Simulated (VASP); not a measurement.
# KI: energy at zero smearing against volume scale, fitted and tested on a withheld row

System: KI, 1 K and 1 I in the cell, space group Fm-3m. From the study “KI: heat capacity and expansion from phonons”.

Method: PBEsol; plane waves and PAW (K_sv, I) (VASP 6.6.1). Settings shared by all rows: PAW datasets (K_sv, I), PAW release PBE 64, 8×8×8 k-mesh, ENCUT 400 eV, ISMEAR 0, SIGMA 0.05 eV. Phonon-phonon terms beyond the change with volume are left out, and the supercell is small, so the curves are least sure at high temperature.

Computed values, one withheld:

```
volume scale  energy at zero smearing (eV)
        0.98                      -5.81463
           1                      -5.81617
        1.02                      -5.81506
        1.04                      -5.81163
        1.06                      -5.80612
        1.08                             ?
```

What energy at zero smearing should the row at volume scale = 1.08 hold? Fit a suitable law to the other rows.

**Law.** Energy against volume follows the Birch–Murnaghan form, which is a polynomial in the Eulerian strain: second order (which fixes B′ at 4), a parabola in t = (V/1.04)^(−2/3) − 1. In symbols, E = c0 + c1 t + c2 t², with energy at zero smearing in eV.

**Fit.** Least squares on 5 rows gives c0 = -5.81165, c1 = -0.352024 and c2 = 6.87805.

```
volume scale          t  computed        fit  computed − fit
        0.98   0.040411  -5.81463  -5.814643        0.000013
           1   0.026492  -5.81617  -5.816149       -0.000021
        1.02    0.01303  -5.81506  -5.815069        0.000009
        1.04          0  -5.81163  -5.811650        0.000020
        1.06  -0.012619  -5.80612  -5.806113       -0.000007
```

The slope vanishes at t = 0.02559, so the minimum lies at V = 1.04 × (1 + t)^(−3/2) = 1.001.

**Prediction.** At volume scale = 1.08, t = -0.024846, so the law predicts -5.798657 eV. The computed value is -5.79876 eV, 0.000103 below the prediction. The row lies beyond the fitted rows, so this is an extrapolation. The miss is 6.7 times the rms residual of the fit, 0.000015.

Measured cost of this study's runs, whether or not they are used above (VASP, cell relaxation, PBEsol, KI, 2 atoms, k-mesh 8×8×8, cutoff 400 eV): 6 runs, 7 to 13 s each, on 12 MPI ranks of Intel Xeon Platinum 8375C at 2.90GHz (Ice Lake), shared host.

[Lines on the potential files, build, host, timing and source positions are cut from VASP's logs without a mark.]

[Logs are printed without paths, hosts, clocks, repeated set-up lines and the standing remarks that a program may print on its own settings, such as how far it seeks lower states.]

[Hosts, paths, dates, database ids (printed as entryN), source tags and the programs' standing remarks are cut or masked in the printed files.]

[In band tables of VASP the shares of atoms and orbitals are scaled to a sum of 1 inside the atoms' spheres.]
